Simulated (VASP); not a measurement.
# Li5O3 (a cell with a defect) in VASP: single point with PBEsol

Aim: the single point of Li5O3 (a cell with a defect) with PBEsol.

Everything below comes from runs of VASP 6.6.1. Logs are shortened: lines on timing, memory, paths and dates and some standing lists are left out, and cuts for length are marked.

### Step 1. Starting point

The cell holds a defect, 24 atoms: a = 6.477 Å, b = 6.477 Å, c = 6.477 Å, α = 60.00°, β = 60.00°, γ = 60.00°.

The cell was built by a generator and needn't be a form met in nature.

### Step 2. Single point, PBEsol

Input file INCAR:

```
PREC = Accurate
ENCUT = 520
EDIFF = 1E-6
ISMEAR = -1
SIGMA = 0.01
LREAL = Auto
LASPH = T
NELM = 100
ALGO = Normal
ISIF = 2
LWAVE = F
LCHARG = T
GGA = PS
LELF = T
LVHAR = T
NELECT = 100.0
NBANDS = 68
```

Input file KPOINTS:

```
Automatic mesh
0
Gamma
  1 1 1
  0.25 0.25 0.25
```

Input file POSCAR:

```
Li5O3
1.0
    0.0000000000      4.5799670881      4.5799670881
    4.5799670881      0.0000000000      4.5799670881
    4.5799670881      4.5799670881      0.0000000000
O Li
9 15
Direct
    0.3460922505      0.4800147349      0.1946945539
   -0.0156154149     -0.0106051430      0.0493675177
    0.0282744114     -0.0125408406      0.4992752292
   -0.0157614762      0.4791939966      0.0489459627
   -0.0351309831      0.4982085738      0.5396077475
    0.4908949480     -0.0016080123      0.0133832888
    0.5086260141     -0.0323344741      0.5314484378
    0.5774377373      0.4883560132     -0.0522906190
    0.5090512229      0.4938541916      0.5307511241
    0.1320471919      0.1133158319      0.1431382674
    0.3511805222      0.3974244177      0.9037888057
    0.1984105657      0.1935510649      0.5140083541
    0.3787355076      0.8634484924      0.3956459467
    0.0290196226      0.6450061427      0.1827724123
    0.3515052296      0.8493229123      0.9040663200
    0.2009266093      0.5934343819      0.5106533951
    0.8612576712      0.3408955733      0.4115662119
    0.6189310729      0.1326897643      0.1497517229
    0.9197932159      0.3504869619      0.8813789253
    0.5561531122      0.1464978473      0.6525402002
    0.8612572470      0.8878430899      0.4121287509
    0.6193722699      0.6007023902      0.1491274387
    0.8866244428      0.8800347505      0.8535480569
    0.6310929082      0.6294735652      0.6114656756
```

Potentials or basis: VASP PAW PBE potentials, release 64 (O, Li_sv).

The run is started by

```
$ cat potpaw_PBE.64/O/POTCAR potpaw_PBE.64/Li_sv/POTCAR > POTCAR
$ mpirun -np 1 vasp_std > vasp.out
```

OUTCAR:

```text
PREC = Accurate
   ENCUT = 520
   EDIFF = 1E-6
   ISMEAR = -1
   LREAL = Auto
   LASPH = T
   NELM = 100
   ISIF = 2
   GGA = PS
   NELECT = 100.0

 ion  position               nearest neighbor table
   1  0.346  0.480  0.195-   8 1.55  14 1.80  18 2.11  22 2.11  16 2.12  12 2.14  11 2.18  15 2.19

   2  0.984  0.989  0.049-  14 1.87  21 1.92  18 1.94  19 1.94  10 1.94  15 1.95  23 2.16
   3  0.028  0.987  0.499-  13 1.85  23 1.88  10 1.89  17 1.89  21 1.89  12 2.17  16 2.19
   4  0.984  0.479  0.049-  14 1.87  17 1.92  22 1.93  19 1.94  10 1.94  11 1.95  23 2.15
   5  0.965  0.498  0.540-  24 1.78  16 1.81  12 1.82  19 1.85  14 1.91  17 2.06  21 2.07
   6  0.491  0.998  0.013-  10 1.90  20 1.93  13 2.02  23 2.10  22 2.10  15 2.11  18 2.11  11 2.11

   7  0.509  0.968  0.531-  24 1.80  12 1.82  21 1.88  20 1.89  13 1.96  15 1.98  18 2.03
   8  0.577  0.488  0.948-   1 1.55  24 1.81  19 1.83  22 1.95  18 1.95  15 2.00  11 2.01
   9  0.509  0.494  0.531-  24 1.80  16 1.82  17 1.88  20 1.89  13 1.96  11 1.98  22 2.03
  10  0.132  0.113  0.143-   3 1.89   6 1.90   2 1.94   4 1.94  19 2.18  17 2.28  21 2.28  13 2.29
                            15 2.31  11 2.32
  11  0.351  0.397  0.904-   4 1.95   9 1.98   8 2.01   6 2.11   1 2.18  10 2.32  20 2.32  18 2.35
                            24 2.36  14 2.44
  12  0.198  0.194  0.514-   5 1.82   7 1.82   1 2.14   3 2.17  13 2.18  17 2.20  19 2.50  18 2.56
                            16 2.59
  13  0.379  0.863  0.396-   3 1.85   9 1.96   7 1.96   6 2.02  24 2.15  12 2.18  16 2.19  10 2.29
                            22 2.33  18 2.34
  14  0.029  0.645  0.183-   1 1.80   4 1.87   2 1.87   5 1.91  17 2.21  21 2.21  23 2.24  11 2.44
                            15 2.44
  15  0.352  0.849  0.904-   2 1.95   7 1.98   8 2.00   6 2.11   1 2.19  10 2.31  20 2.32  22 2.35
                            24 2.36  14 2.44
  16  0.201  0.593  0.511-   5 1.81   9 1.82   1 2.12  13 2.19   3 2.19  21 2.21  19 2.50  22 2.55
                            12 2.59
  17  0.861  0.341  0.412-   9 1.88   3 1.89   4 1.92   5 2.06  12 2.20  14 2.21  24 2.26  10 2.28
                            22 2.31  20 2.32
  18  0.619  0.133  0.150-   2 1.94   8 1.95   7 2.03   1 2.11   6 2.11  21 2.31  13 2.34  11 2.35
                            19 2.39  23 2.52  12 2.56
  19  0.920  0.350  0.881-   8 1.83   5 1.85   4 1.94   2 1.94  10 2.18  22 2.39  18 2.39  12 2.50
                            16 2.50  24 2.56
  20  0.556  0.146  0.653-   9 1.89   7 1.89   6 1.93  21 2.31  17 2.32  15 2.32  11 2.32  23 2.47

  21  0.861  0.888  0.412-   7 1.88   3 1.89   2 1.92   5 2.07  14 2.21  16 2.21  24 2.26  10 2.28
                            18 2.31  20 2.31
  22  0.619  0.601  0.149-   4 1.93   8 1.95   9 2.03   6 2.10   1 2.11  17 2.31  13 2.33  15 2.35
                            19 2.39  23 2.51  16 2.55
  23  0.887  0.880  0.854-   3 1.88   6 2.10   4 2.15   2 2.16  14 2.24  20 2.47  22 2.51  18 2.52

  24  0.631  0.629  0.611-   5 1.78   7 1.80   9 1.80   8 1.81  13 2.15  17 2.26  21 2.26  11 2.36
                            15 2.36  19 2.56

  LATTYP: Found a face centered cubic cell.
 ALAT       =     9.1599341762

  Lattice vectors:

 A1 = (   0.0000000000,   4.5799670881,   4.5799670881)
 A2 = (   4.5799670881,   0.0000000000,   4.5799670881)
 A3 = (   4.5799670881,   4.5799670881,   0.0000000000)

Analysis of symmetry for initial positions (statically):
=====================================================================
 Subroutine PRICEL returns:
 Original cell was already a primitive cell.

 Routine SETGRP: Setting up the symmetry group for a
 face centered cubic supercell.

 Subroutine GETGRP returns: Found  1 space group operations
 (whereof  1 operations were pure point group operations)
 out of a pool of 48 trial point group operations.

The static configuration has the point symmetry C_1 .

Analysis of symmetry for dynamics (positions and initial velocities):
=====================================================================
 Subroutine PRICEL returns:
 Original cell was already a primitive cell.

 Routine SETGRP: Setting up the symmetry group for a
 face centered cubic supercell.

 Subroutine GETGRP returns: Found  1 space group operations
 (whereof  1 operations were pure point group operations)
 out of a pool of 48 trial point group operations.

The dynamic configuration has the point symmetry C_1 .

 Subroutine INISYM returns: Found  1 space group operations
 (whereof  1 operations are pure point group operations),
 and found     1 'primitive' translations

----------------------------------------------------------------------------------------

                                     Primitive cell

  volume of cell :     192.1397

  direct lattice vectors                    reciprocal lattice vectors
     0.000000000  4.579967088  4.579967088    -0.109171090  0.109171090  0.109171090
     4.579967088  0.000000000  4.579967088     0.109171090 -0.109171090  0.109171090
     4.579967088  4.579967088  0.000000000     0.109171090  0.109171090 -0.109171090

  length of vectors
     6.477051571  6.477051571  6.477051571     0.189089875  0.189089875  0.189089875

  position of ions in fractional coordinates (direct lattice)
     0.346092250  0.480014735  0.194694554
     0.984384585  0.989394857  0.049367518
     0.028274411  0.987459159  0.499275229
     0.984238524  0.479193997  0.048945963
     0.964869017  0.498208574  0.539607747
     0.490894948  0.998391988  0.013383289
[... 16 lines left out ...]
     0.886624443  0.880034751  0.853548057
     0.631092908  0.629473565  0.611465676

  ion indices of the primitive-cell ions
   primitive index   ion index
                 1           1
                 2           2
                 3           3
                 4           4
                 5           5
                 6           6
[... 16 lines left out ...]
                23          23
                24          24

----------------------------------------------------------------------------------------

 KPOINTS: Automatic mesh

Automatic generation of k-mesh.
 Grid dimensions read from file:
 generate k-points for:    1    1    1

 Generating k-lattice:

  Cartesian coordinates                     Fractional coordinates (reciprocal lattice)
    -0.109171090  0.109171090  0.109171090     1.000000000  0.000000000  0.000000000
     0.109171090 -0.109171090  0.109171090     0.000000000  1.000000000  0.000000000
     0.109171090  0.109171090 -0.109171090     0.000000000  0.000000000  1.000000000

  Length of vectors
     0.189089875  0.189089875  0.189089875

  Shift w.r.t. Gamma in fractional coordinates (k-lattice)
     0.250000000  0.250000000  0.250000000

 Subroutine IBZKPT returns following result:
 ===========================================

 Found      4 irreducible k-points:

 Following reciprocal coordinates:
            Coordinates               Weight
  0.250000  0.250000  0.250000      2.000000
  0.250000  0.000000  0.000000      2.000000
  0.000000  0.000000 -0.250000      2.000000
  0.000000  0.250000  0.000000      2.000000
   k-points           NKPTS =      4   k-points in BZ     NKDIM =      4   number of bands    NBANDS=     68
   number of dos      NEDOS =    301   number of ions     NIONS =     24
   total plane-waves  NPLWV = 110592
   dimension x,y,z NGX =    48 NGY =   48 NGZ =   48
   dimension x,y,z NGXF=    96 NGYF=   96 NGZF=   96
   ions per type =               9  15
   NGX,Y,Z   is equivalent  to a cutoff of  12.32, 12.32, 12.32 a.u.
   NGXF,Y,Z  is equivalent  to a cutoff of  24.64, 24.64, 24.64 a.u.
 SYSTEM =  unknown system
   PREC   = accura    normal or accurate (medium, high low for compatibility)
   ISTART =      0    job   : 0-new  1-cont  2-samecut
   ICHARG =      2    charge: 1-file 2-atom 10-const
   ISPIN  =      1    spin polarized calculation?
   LNONCOLLINEAR =      F non collinear calculations
   LSORBIT =      F    spin-orbit coupling
   LASPH  =      T    aspherical Exc in radial PAW
   ENCUT  =  520.0 eV  38.22 Ry    6.18 a.u.  12.04 12.04 12.04*2*pi/ulx,y,z
   NELM   =    100;   NELMIN=  2; NELMDL= -5     # of ELM steps
   EDIFF  = 0.1E-05   stopping-criterion for ELM
   LREAL  =      T    real-space projection
   EDIFFG = 0.1E-04   stopping-criterion for IOM
   NSW    =      0    number of steps for IOM
[... 5 lines left out ...]
   TEBEG  =    0.0;   TEEND  =   0.0 temperature during run
   PSTRESS=    0.0 pullay stress
   NELECT =     100.0000    total number of electrons
   NUPDOWN=      -1.0000    fix difference up-down
   EMIN   =  10.00;   EMAX   =-10.00  energy-range for DOS
   EFERMI =   0.00;   METHOD = LEGACY
   ISMEAR =    -1;   SIGMA  =   0.01  broadening in eV -4-tet -1-fermi 0-gaus
   EFERMI_NEDOS =   21; number of points for ismear=-14 and -15
   IALGO  =     38    algorithm
   IMIX   =      4    mixing-type and parameters
     AMIX     =   0.40;   BMIX     =  1.00
     AMIX_MAG =   1.60;   BMIX_MAG =  1.00
  volume/ion in A,a.u.               =       8.01        54.03
  Fermi-wavevector in a.u.,A,eV,Ry     =   1.316848  2.488483 23.593726  1.734090
  Thomas-Fermi vector in A             =   2.446931
   LORBIT       =      0    0 simple, 1 ext, 2 COOP (PROOUT), +10 PAW based schemes
   GGA     = PS    functional components
   LHFCALC =     F    Hartree Fock is set to
   AEXX    =    0.0000 exact exchange contribution
   IVDW    =     0    specifies the selected vdW correction
   LEPSILON=     F    determine dielectric tensor
   LRPA    =     F    only Hartree local field effects (RPA)
 non-spin polarized calculation
  energy-cutoff  :      520.00
  volume of cell :      192.14
 maximum number of plane-waves:      5168
   NGX = 25   NGY = 25   NGZ = 25

 number of electron      99.0000000 magnetization

 number of electron     100.0000020 magnetization

 Free energy of the ion-electron system (eV)
  ---------------------------------------------------
  ext. energy  EPLUGINS =         0.00000000
  ---------------------------------------------------
  free energy    TOTEN  =      -114.04007380 eV

  energy without entropy =     -114.04007380  energy(sigma->0) =     -114.04007380

 E-fermi :   1.9783     XC(G=0): -10.1624

 val. band max:        1.6487262946   @ k =   0.0000   0.2500   0.0000
 cond. band min:       5.6826718305   @ k =   0.2500   0.0000   0.0000
 fundamental gap:      4.0339455359
 Fermi energy:         1.9783084292

 k-point     1 :       0.2500    0.2500    0.2500
  band No.  band energies     occupation
      1     -41.0645      2.00000
      2     -41.0409      2.00000
      3     -40.9599      2.00000
      4     -40.9233      2.00000
      5     -40.9150      2.00000
      6     -40.8809      2.00000
[... 54 lines left out ...]
     61      11.2690      0.00000
     62      12.0073      0.00000

 k-point     2 :       0.2500    0.0000    0.0000
  band No.  band energies     occupation
      1     -41.0670      2.00000
      2     -41.0377      2.00000
      3     -40.9605      2.00000
      4     -40.9238      2.00000
      5     -40.9126      2.00000
      6     -40.8821      2.00000
[... 54 lines left out ...]
     61      11.5004      0.00000
     62      11.9404      0.00000

 k-point     3 :       0.0000    0.0000   -0.2500
  band No.  band energies     occupation
      1     -41.0665      2.00000
      2     -41.0379      2.00000
      3     -40.9595      2.00000
      4     -40.9311      2.00000
      5     -40.9115      2.00000
      6     -40.8793      2.00000
[... 54 lines left out ...]
     61      11.3742      0.00000
     62      12.0506      0.00000

 k-point     4 :       0.0000    0.2500    0.0000
  band No.  band energies     occupation
      1     -41.0644      2.00000
      2     -41.0411      2.00000
      3     -40.9598      2.00000
      4     -40.9231      2.00000
      5     -40.9154      2.00000
      6     -40.8806      2.00000
[... 54 lines left out ...]
     61      11.2771      0.00000
     62      12.0069      0.00000
 [bands above 62 left out]

------------------------ aborting loop because EDIFF is reached ----------------------------------------

  FORCE on cell =-STRESS in cart. coord.  units (eV):
  Direction    XX          YY          ZZ          XY          YZ          ZX
  --------------------------------------------------------------------------------------
  -------------------------------------------------------------------------------------
  Total       11.3260897     17.1982882     11.3170603     -1.5036833      1.5043710     -2.5967522
  in kB       94.4438133    143.4097693     94.3685202    -12.5386241     12.5443588    -21.6532969
  external PRESSURE =     110.7407009 kB  Pullay stress =       0.0000000 kB

 VOLUME and BASIS-vectors are now :
 -----------------------------------------------------------------------------
  energy-cutoff  :      520.00
  volume of cell :      192.14
      direct lattice vectors                 reciprocal lattice vectors
     0.000000000  4.579967088  4.579967088    -0.109171090  0.109171090  0.109171090
     4.579967088  0.000000000  4.579967088     0.109171090 -0.109171090  0.109171090
     4.579967088  4.579967088  0.000000000     0.109171090  0.109171090 -0.109171090

 POSITION                                       TOTAL-FORCE (eV/Angst)
 -----------------------------------------------------------------------------------
      3.09015      2.47679      3.78354        -0.147486      0.092834      0.151396
      4.75750      4.73455      9.03984        -0.144282     -0.166148      0.069923
      6.80919      2.41616      4.65203         0.092955     -0.034660     -0.100802
      2.41886      4.73195      6.70247        -0.071342     -0.166977      0.140908
      4.75316      6.89045      6.70085        -0.079802     -0.115865      0.082621
      4.63390      2.30958      6.82089        -0.025089      0.154646      0.030723
[... 16 lines left out ...]
      7.93975      7.96993      8.09124         0.017924      0.063213     -0.015953
      5.68346      5.69088      5.77335         0.045705      0.169071     -0.046767
 -----------------------------------------------------------------------------------
    total drift:                               -0.012237      0.000807      0.007459

  FREE ENERGIE OF THE ION-ELECTRON SYSTEM (eV)
  ---------------------------------------------------
  free  energy   TOTEN  =      -114.0400738009 eV

  energy  without entropy=     -114.0400738009  energy(sigma->0) =     -114.04007380
```

Run time: 1.8 min. Hardware: 1 thread of Intel Xeon Platinum 8488C (Sapphire Rapids), shared host; peak memory 0.31 GiB.

What came out:

```
Free energy            : -114.0401 eV
Largest force          : 0.302 eV/Å
Band gap on the k mesh : 4.03 eV, indirect (least direct gap 4.12 eV)
```

Forces on the atoms (eV/Å):
```
O   -0.147  0.093  0.151
O   -0.144 -0.166  0.070
O    0.093 -0.035 -0.101
O   -0.071 -0.167  0.141
O   -0.080 -0.116  0.083
O   -0.025  0.155  0.031
O    0.091 -0.173  0.094
O    0.212 -0.010 -0.215
O   -0.088 -0.172 -0.096
Li   0.023  0.007 -0.020
Li   0.021 -0.021  0.011
Li   0.008  0.021  0.001
Li  -0.062  0.100  0.059
Li   0.013  0.064 -0.014
Li  -0.015 -0.021 -0.021
Li   0.001  0.021 -0.003
Li   0.096  0.063 -0.024
Li   0.021  0.035 -0.007
Li  -0.009 -0.008  0.009
Li  -0.032 -0.005  0.031
Li   0.024  0.066 -0.094
Li   0.007  0.037 -0.023
Li   0.018  0.063 -0.016
Li   0.046  0.169 -0.047
```

Caveat: the cell carries a net charge on a neutralising background, which shifts energy and pressure; the cell is charged against a uniform background, so pressure and absolute levels hang on convention; the cutoff is under 1.25 times the usual one of these potentials, so pressure, stress and relaxed cells hold a basis-set (Pulay) error; the PAW data sets were made with another functional, which shifts forces and pressure a little.
